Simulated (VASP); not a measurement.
# InBi (F-43m) in VASP: further runs

InBi is run at these levels: LDA; tasks: single point, relaxation of cell and atoms.

All numbers are computed with VASP 6.6.1; they aren't measurements. Logs are shortened: lines on timing, memory, paths and dates and some standing lists are left out, and cuts for length are marked.

**1. The cell of the first run**

The structure is cubic, space group F-43m (No. 216). Conventional cell: a = 6.645 Å, b = 6.645 Å, c = 6.645 Å, α = 90.00°, β = 90.00°, γ = 90.00°. In (site symmetry -43m) has 4 Bi at 2.88 Å within 3.8 Å. Within 3.8 Å of Bi (site symmetry -43m) lie 4 In at 2.88 Å.

**2. Single point, LDA**

File INCAR:

```
SYSTEM = InBi
PREC = Accurate ; ENCUT = 520
EDIFF = 1E-6 ; ISMEAR = -1
SIGMA = 0.05 ; LREAL = .FALSE.
LASPH = .TRUE. ; NELM = 60
ALGO = Normal ; ISIF = 2
LWAVE = .FALSE. ; LCHARG = .FALSE.
NBANDS = 21
```

File KPOINTS:

```
Automatic mesh
0
G
  10 10 10
  0 0 0
```

File POSCAR:

```
InBi
1.0
    0.0000000000      3.3226835885      3.3226835885
    3.3226835885      0.0000000000      3.3226835885
    3.3226835885      3.3226835885      0.0000000000
In Bi
1 1
Direct
    0.0000000000      0.0000000000      0.0000000000
    0.7500000000      0.7500000000      0.7500000000
```

Potentials or basis: VASP PAW LDA potentials, release 64 (In_d, Bi_d).

Command:

```bash
> cat potpaw_LDA.64/In_d/POTCAR potpaw_LDA.64/Bi_d/POTCAR > POTCAR
> mpirun -np 1 vasp_std > vasp.out
```

OUTCAR:

```text
SYSTEM = InBi
   PREC = Accurate
   ENCUT = 520
   EDIFF = 1E-6
   ISMEAR = -1
   LREAL = .FALSE.
   LASPH = .TRUE.
   NELM = 60
   ISIF = 2

 ion  position               nearest neighbor table
   1  0.000  0.000  0.000-   2 2.88   2 2.88   2 2.88   2 2.88
   2  0.750  0.750  0.750-   1 2.88   1 2.88   1 2.88   1 2.88

  LATTYP: Found a face centered cubic cell.
 ALAT       =     6.6453671770

  Lattice vectors:

 A1 = (   0.0000000000,   3.3226835885,   3.3226835885)
 A2 = (   3.3226835885,   0.0000000000,   3.3226835885)
 A3 = (   3.3226835885,   3.3226835885,   0.0000000000)

Analysis of symmetry for initial positions (statically):
=====================================================================
 Subroutine PRICEL returns:
 Original cell was already a primitive cell.

 Routine SETGRP: Setting up the symmetry group for a
 face centered cubic supercell.

 Subroutine GETGRP returns: Found 24 space group operations
 (whereof 24 operations were pure point group operations)
 out of a pool of 48 trial point group operations.

The static configuration has the point symmetry T_d .

Analysis of symmetry for dynamics (positions and initial velocities):
=====================================================================
 Subroutine PRICEL returns:
 Original cell was already a primitive cell.

 Routine SETGRP: Setting up the symmetry group for a
 face centered cubic supercell.

 Subroutine GETGRP returns: Found 24 space group operations
 (whereof 24 operations were pure point group operations)
 out of a pool of 48 trial point group operations.

The dynamic configuration has the point symmetry T_d .

 Subroutine INISYM returns: Found 24 space group operations
 (whereof 24 operations are pure point group operations),
 and found     1 'primitive' translations

----------------------------------------------------------------------------------------

                                     Primitive cell

  volume of cell :      73.3664

  direct lattice vectors                    reciprocal lattice vectors
     0.000000000  3.322683588  3.322683588    -0.150480775  0.150480775  0.150480775
     3.322683588  0.000000000  3.322683588     0.150480775 -0.150480775  0.150480775
     3.322683588  3.322683588  0.000000000     0.150480775  0.150480775 -0.150480775

  length of vectors
     4.698984194  4.698984194  4.698984194     0.260640347  0.260640347  0.260640347

  position of ions in fractional coordinates (direct lattice)
[... 75 lines left out ...]
   LSORBIT =      F    spin-orbit coupling
   LASPH  =      T    aspherical Exc in radial PAW
   ENCUT  =  520.0 eV  38.22 Ry    6.18 a.u.   8.74  8.74  8.74*2*pi/ulx,y,z
   NELM   =     60;   NELMIN=  2; NELMDL= -5     # of ELM steps
   EDIFF  = 0.1E-05   stopping-criterion for ELM
   LREAL  =      F    real-space projection
   EDIFFG = 0.1E-04   stopping-criterion for IOM
   NSW    =      0    number of steps for IOM
   IBRION =     -1    ionic relax: 0-MD 1-quasi-New 2-CG
   NFREE  =      0    steps in history (QN), initial steepest desc. (CG)
   ISIF   =      2    stress and relaxation
   ISYM   =      2    0-nonsym 1-usesym 2-fastsym
   POTIM  = 0.5000    time-step for ionic-motion
   TEBEG  =    0.0;   TEEND  =   0.0 temperature during run
   PSTRESS=    0.0 pullay stress
   NELECT =      28.0000    total number of electrons
   NUPDOWN=      -1.0000    fix difference up-down
   EMIN   =  10.00;   EMAX   =-10.00  energy-range for DOS
   EFERMI =   0.00;   METHOD = LEGACY
   ISMEAR =    -1;   SIGMA  =   0.05  broadening in eV -4-tet -1-fermi 0-gaus
   EFERMI_NEDOS =   21; number of points for ismear=-14 and -15
   IALGO  =     38    algorithm
   IMIX   =      4    mixing-type and parameters
     AMIX     =   0.40;   BMIX     =  1.00
     AMIX_MAG =   1.60;   BMIX_MAG =  1.00
  volume/ion in A,a.u.               =      36.68       247.55
  Fermi-wavevector in a.u.,A,eV,Ry     =   1.187486  2.244023 19.185890  1.410123
  Thomas-Fermi vector in A             =   2.323636
   LORBIT       =      0    0 simple, 1 ext, 2 COOP (PROOUT), +10 PAW based schemes
   GGA     = CA    functional components
   LHFCALC =     F    Hartree Fock is set to
   AEXX    =    0.0000 exact exchange contribution
   IVDW    =     0    specifies the selected vdW correction
   LEPSILON=     F    determine dielectric tensor
   LRPA    =     F    only Hartree local field effects (RPA)
 non-spin polarized calculation
  energy-cutoff  :      520.00
  volume of cell :       73.37
 maximum number of plane-waves:      1996
   NGX = 17   NGY = 17   NGZ = 17

 number of electron      28.0000013 magnetization

 Free energy of the ion-electron system (eV)
  ---------------------------------------------------
  ext. energy  EPLUGINS =         0.00000000
  ---------------------------------------------------
  free energy    TOTEN  =        -7.69949924 eV

  energy without entropy =       -7.69683726  energy(sigma->0) =       -7.69816825

 E-fermi :   4.6889     XC(G=0):  -9.0314

 val. band max:        4.6514128429   @ k =   0.1000   0.0000   0.0000
 cond. band min:       4.7940414571   @ k =   0.0000   0.0000   0.0000
 fundamental gap:      0.1426286141
 Fermi energy:         4.6888646110

 k-point     1 :       0.0000    0.0000    0.0000
  band No.  band energies     occupation
      1     -17.7478      2.00000
      2     -17.7478      2.00000
      3     -17.7478      2.00000
      4     -17.7136      2.00000
      5     -17.7136      2.00000
      6      -9.9026      2.00000
[... 565 lines left out ...]
     20      14.1087      0.00000
     21      14.4677      0.00000

 [... further k-points ...]

------------------------ aborting loop because EDIFF is reached ----------------------------------------

  FORCE on cell =-STRESS in cart. coord.  units (eV):
  Direction    XX          YY          ZZ          XY          YZ          ZX
  --------------------------------------------------------------------------------------
  -------------------------------------------------------------------------------------
  Total        0.0214015      0.0214015      0.0214015      0.0000000      0.0000000      0.0000000
  in kB        0.4673669      0.4673669      0.4673669      0.0000000      0.0000000      0.0000000
  external PRESSURE =       0.4673669 kB  Pullay stress =       0.0000000 kB

 VOLUME and BASIS-vectors are now :
 -----------------------------------------------------------------------------
  energy-cutoff  :      520.00
  volume of cell :       73.37
      direct lattice vectors                 reciprocal lattice vectors
     0.000000000  3.322683588  3.322683588    -0.150480775  0.150480775  0.150480775
     3.322683588  0.000000000  3.322683588     0.150480775 -0.150480775  0.150480775
     3.322683588  3.322683588  0.000000000     0.150480775  0.150480775 -0.150480775

 POSITION                                       TOTAL-FORCE (eV/Angst)
 -----------------------------------------------------------------------------------
      0.00000      0.00000      0.00000        -0.000000      0.000000     -0.000000
      4.98403      4.98403      4.98403         0.000000     -0.000000      0.000000
 -----------------------------------------------------------------------------------
    total drift:                               -0.000000     -0.000000     -0.000000

  FREE ENERGIE OF THE ION-ELECTRON SYSTEM (eV)
  ---------------------------------------------------
  free  energy   TOTEN  =        -7.6994992352 eV

  energy  without entropy=       -7.6968372614  energy(sigma->0) =       -7.69816825
```

OSZICAR:

```text
N       E                     dE             d eps       ncg     rms          rms(c)
DAV:   1     0.263168297970E+03    0.26317E+03   -0.14173E+04  1974   0.159E+03
DAV:   2     0.157318321461E+02   -0.24744E+03   -0.24229E+03  1989   0.410E+02
DAV:   3    -0.690448717146E+01   -0.22636E+02   -0.22502E+02  2357   0.142E+02
DAV:   4    -0.776141131532E+01   -0.85692E+00   -0.85652E+00  2376   0.298E+01
DAV:   5    -0.781409084196E+01   -0.52680E-01   -0.52678E-01  3079   0.647E+00    0.330E+00
DAV:   6    -0.772589623274E+01    0.88195E-01   -0.11229E-01  2696   0.464E+00    0.178E+00
DAV:   7    -0.770044651430E+01    0.25450E-01   -0.57866E-02  3081   0.235E+00    0.312E-01
DAV:   8    -0.769944706207E+01    0.99945E-03   -0.60891E-03  2680   0.963E-01    0.132E-01
DAV:   9    -0.769949308515E+01   -0.46023E-04   -0.46360E-04  2844   0.184E-01    0.442E-02
DAV:  10    -0.769949627336E+01   -0.31882E-05   -0.35000E-05  2410   0.599E-02    0.898E-03
DAV:  11    -0.769949910147E+01   -0.28281E-05   -0.39848E-06  2221   0.200E-02    0.522E-03
DAV:  12    -0.769949923519E+01   -0.13372E-06   -0.49833E-07  1531   0.739E-03
   1 F= -.76994992E+01 E0= -.76981682E+01  d E =-.266197E-02
```

It took 49 s on 1 thread of Intel Xeon Platinum 8259CL at 2.50GHz (Skylake/Cascade Lake), shared host; peak memory 0.21 GiB.

What came out:

| Item | Value |
| --- | --- |
| Free energy | -7.6995 eV |
| Pressure | 0.0 GPa |
| Band gap on the k mesh | zero (bands 14 and 15 overlap by 0.21 eV) |

Caveat: spin-orbit coupling is left out, which moves the levels of the heavy elements.

**3. Relaxation of cell and atoms, LDA**

This run uses another cell than the first one, of 38.74 Å³/atom.

File INCAR:

```
SYSTEM = InBi
PREC = Accurate
ENCUT = 600
EDIFF = 1E-6
ISMEAR = -1
SIGMA = 0.05
LREAL = .FALSE.
LASPH = .TRUE.
NELM = 100
ALGO = Normal
ISIF = 3
LWAVE = .FALSE.
LCHARG = .FALSE.
GGA = CA
IBRION = 2
NSW = 80
EDIFFG = -0.01
```

File KPOINTS:

```
regular mesh
0
G
  10 10 10
  0 0 0
```

File POSCAR:

```
InBi
1.0
    0.0000000000      3.3835383000      3.3835383000
    3.3835383000      0.0000000000      3.3835383000
    3.3835383000      3.3835383000      0.0000000000
In Bi
1 1
Direct
    0.0000000000      0.0000000000      0.0000000000
    0.7500000000      0.7500000000      0.7500000000
```

Potentials or basis: VASP PAW LDA potentials, release 64 (In_d, Bi_d).

Command:

```bash
> cat potpaw_LDA.64/In_d/POTCAR potpaw_LDA.64/Bi_d/POTCAR > POTCAR
> mpirun -np 1 vasp_std > vasp.out
```

It took 2.3 min on 1 thread of Intel Xeon Platinum 8259CL at 2.50GHz (Skylake/Cascade Lake), shared host; peak memory 0.27 GiB.

The run converged. Its results:

```
Free energy                           : -7.6999 eV
Relaxed volume                        : 36.77 Å³/atom
Relaxed cell                          : a = 4.703 Å, b = 4.703 Å, c = 4.703 Å, α = 60.00°, β = 60.00°, γ = 60.00°
Space group after relaxing (to 0.1 Å) : F-43m (No. 216)
Energy gained by relaxing             : 11.7 meV/atom
Ionic steps                           : 3
Pressure after relaxing               : 0.0 GPa
Band gap on the k mesh                : zero (bands 14 and 15 overlap by 0.21 eV)
```

Step by step:
| step | energy change (eV) | largest force (eV/Å) | pressure (GPa) | volume (Å³) |
| --- | --- | --- | --- | --- |
| 1 | 0.0000 | 0.0000 | -1.80 | 77.47 |
| 2 | -0.0222 | 0.0000 | 0.49 | 72.69 |
| 3 | -0.0234 | 0.0000 | 0.00 | 73.54 |

Final structure:
```
CELL_PARAMETERS angstrom
0.00000 3.32530 3.32530
3.32530 0.00000 3.32530
3.32530 3.32530 0.00000
ATOMIC_POSITIONS crystal
In 0.00000 0.00000 0.00000
Bi 0.75000 0.75000 0.75000
```

Levels at points of the mesh, in eV from the Fermi level:
| k point | band 11 | band 12 | band 13 | band 14 | band 15 | band 16 | band 17 | band 18 |
| --- | --- | --- | --- | --- | --- | --- | --- | --- |
| (0.00, 0.00, 0.00) | -11.76 | -1.71 | 0.11 | 0.11 | 0.11 | 2.92 | 2.92 | 2.92 |
| (0.50, 0.00, 0.00) | -10.74 | -5.64 | -0.91 | -0.91 | -0.11 | 3.81 | 3.81 | 5.69 |
| (0.50, 0.50, 0.00) | -10.36 | -5.87 | -2.14 | -2.14 | 1.09 | 1.27 | 7.80 | 7.80 |

Caveat: spin-orbit coupling is left out, which moves the levels of the heavy elements.
